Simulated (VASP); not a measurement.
# TaTe3 (P4/mmm) in VASP: further runs, part 2 of 2

VASP 6.6.1.

## (3) Single point, PBEsol (Au replaced by Ta, lengths x 1.037, strained)

The input, INCAR:

```
SYSTEM = TaTe3
PREC = Accurate ; ENCUT = 520
EDIFF = 1E-6 ; ISMEAR = 0
SIGMA = 0.1 ; LREAL = .False.
LASPH = .True. ; NELM = 80
ALGO = Normal ; ISIF = 2
LWAVE = .False. ; LCHARG = .False.
GGA = PS ; NBANDS = 22
```

The input, KPOINTS:

```
regular mesh
0
Gamma
  14 14 4
  0 0 0
```

The input, POSCAR:

```
TaTe3
1.0
    3.1562215561      0.0000000000      0.0000000000
    0.0000000000      3.1562215561      0.0000000000
    0.0000000000      0.0000000000     12.3579314536
Te Ta
3 1
Direct
    0.0000000000      0.0000000000      0.2090524331
    0.0000000000      0.0000000000      0.5000000000
    0.0000000000      0.0000000000      0.7909475669
    0.0000000000      0.0000000000      0.0000000000
```

Potentials or basis: VASP PAW PBE potentials, release 64 (Te, Ta_pv).

The run is started by

```console
$ cat potpaw_PBE.64/Te/POTCAR potpaw_PBE.64/Ta_pv/POTCAR > POTCAR
$ mpirun -np 1 vasp_std > vasp.out
```

OUTCAR:

```text
SYSTEM = TaTe3
   PREC = Accurate
   ENCUT = 520
   EDIFF = 1E-6
   ISMEAR = 0
   LREAL = .False.
   LASPH = .True.
   NELM = 80
   ISIF = 2
   GGA = PS

 ion  position               nearest neighbor table
   1  0.000  0.000  0.209-   4 2.58   2 3.60
   2  0.000  0.000  0.500-   1 3.60   3 3.60
   3  0.000  0.000  0.791-   4 2.58   2 3.60
   4  0.000  0.000  0.000-   1 2.58   3 2.58

  LATTYP: Found a simple tetragonal cell.
 ALAT       =     3.1562215561
 C/A-ratio  =     3.9154195084
[... 200 lines left out ...]
      6      -6.9193      2.00000
[... 589 lines left out ...]
     21      10.3183      0.00000
     22      10.7516      0.00000

 [... further k-points ...]
[... 5 lines left out ...]
  --------------------------------------------------------------------------------------
  -------------------------------------------------------------------------------------
  Total       -5.7926583     -5.7926583      9.7767800      0.0000000     -0.0000000     -0.0000000
  in kB      -75.3889592    -75.3889592    127.2405913      0.0000000     -0.0000000     -0.0000000
  external PRESSURE =      -7.8457757 kB  Pullay stress =       0.0000000 kB

 VOLUME and BASIS-vectors are now :
 -----------------------------------------------------------------------------
  energy-cutoff  :      520.00
  volume of cell :      123.11
      direct lattice vectors                 reciprocal lattice vectors
     3.156221556  0.000000000  0.000000000     0.316834538  0.000000000  0.000000000
     0.000000000  3.156221556  0.000000000     0.000000000  0.316834538  0.000000000
     0.000000000  0.000000000 12.357931454     0.000000000  0.000000000  0.080919691

 POSITION                                       TOTAL-FORCE (eV/Angst)
 -----------------------------------------------------------------------------------
      0.00000      0.00000      2.58346         0.000000     -0.000000      1.606770
      0.00000      0.00000      6.17897        -0.000000      0.000000      0.000000
      0.00000      0.00000      9.77448         0.000000      0.000000     -1.606770
      0.00000      0.00000      0.00000        -0.000000      0.000000      0.000000
 -----------------------------------------------------------------------------------
    total drift:                                0.000000      0.000000     -0.000000

  FREE ENERGIE OF THE ION-ELECTRON SYSTEM (eV)
  ---------------------------------------------------
  free  energy   TOTEN  =       -20.6805026468 eV

  energy  without entropy=      -20.6540637614  energy(sigma->0) =      -20.66728320
```

OSZICAR:

```text
N       E                     dE             d eps       ncg     rms          rms(c)
DAV:   1     0.143320623382E+03    0.14332E+03   -0.12612E+04  5296   0.109E+03
DAV:   2    -0.121149052084E+02   -0.15544E+03   -0.14934E+03  6112   0.223E+02
DAV:   3    -0.210370629421E+02   -0.89222E+01   -0.86037E+01  5926   0.475E+01
DAV:   4    -0.212423257380E+02   -0.20526E+00   -0.20439E+00  5784   0.767E+00
DAV:   5    -0.212475617339E+02   -0.52360E-02   -0.52351E-02  6140   0.126E+00    0.154E+01
DAV:   6    -0.208195533317E+02    0.42801E+00   -0.74628E-01  5542   0.494E+00    0.798E+00
DAV:   7    -0.210332987411E+02   -0.21375E+00   -0.17127E+00  5680   0.513E+00    0.368E+00
DAV:   8    -0.206853219018E+02    0.34798E+00   -0.87640E-01  5700   0.379E+00    0.167E+00
DAV:   9    -0.206831108118E+02    0.22111E-02   -0.65571E-02  5736   0.119E+00    0.883E-01
DAV:  10    -0.206806382096E+02    0.24726E-02   -0.13493E-02  5520   0.719E-01    0.169E-01
DAV:  11    -0.206805109888E+02    0.12722E-03   -0.95475E-04  5646   0.154E-01    0.837E-02
DAV:  12    -0.206805047497E+02    0.62391E-05   -0.91970E-05  5724   0.467E-02    0.570E-02
DAV:  13    -0.206805024643E+02    0.22854E-05   -0.12546E-05  5742   0.159E-02    0.733E-03
DAV:  14    -0.206805026468E+02   -0.18251E-06   -0.19961E-06  4654   0.641E-03
   1 F= -.20680503E+02 E0= -.20667283E+02  d E =-.264389E-01
```

stdout:

```text
POSCAR found type information on POSCAR TeTa
 POSCAR found :  2 types and       4 ions
 scaLAPACK will be used
 -----------------------------------------------------------------------------
|                                                                             |
|                                                                             |
|     You enforced a specific xc type in the INCAR file but a different       |
|     I HOPE YOU KNOW WHAT YOU ARE DOING!                                     |
|                                                                             |
 -----------------------------------------------------------------------------

 LDA part: xc-table for (Slater+PW92), standard interpolation
 POSCAR, INCAR and KPOINTS ok, starting setup
 FFT: planning ... GRIDC
 FFT: planning ... GRID_SOFT
 FFT: planning ... GRID
 WAVECAR not read
 entering main loop
```

Wall time 4.3 min (1 thread of Oxide Virtual Turin-like, shared host); peak memory 0.38 GiB.

What came out:

```yaml
Free_energy: -20.6805 eV
Pressure: -0.8 GPa
Largest_force: 1.607 eV/Å
Band_gap_on_the_k_mesh: zero (an odd number of electrons rules out a gap without spin polarisation)
```

Forces on the atoms (eV/Å):
```
Te   0.000  0.000  1.607
Te   0.000  0.000  0.000
Te   0.000  0.000 -1.607
Ta   0.000  0.000  0.000
```

Caveat: the cell differs from its parent crystal (Au replaced by Ta, lengths x 1.037, strained); the stress differs along the axes, from -8 to 13 GPa; the PAW data sets were made with another functional, which shifts forces and pressure a little; spin-orbit coupling is left out, which moves the levels of the heavy elements; this functional lacks dispersion, which binds layers or chains, so the pressure and a relaxed spacing across them are unreliable.
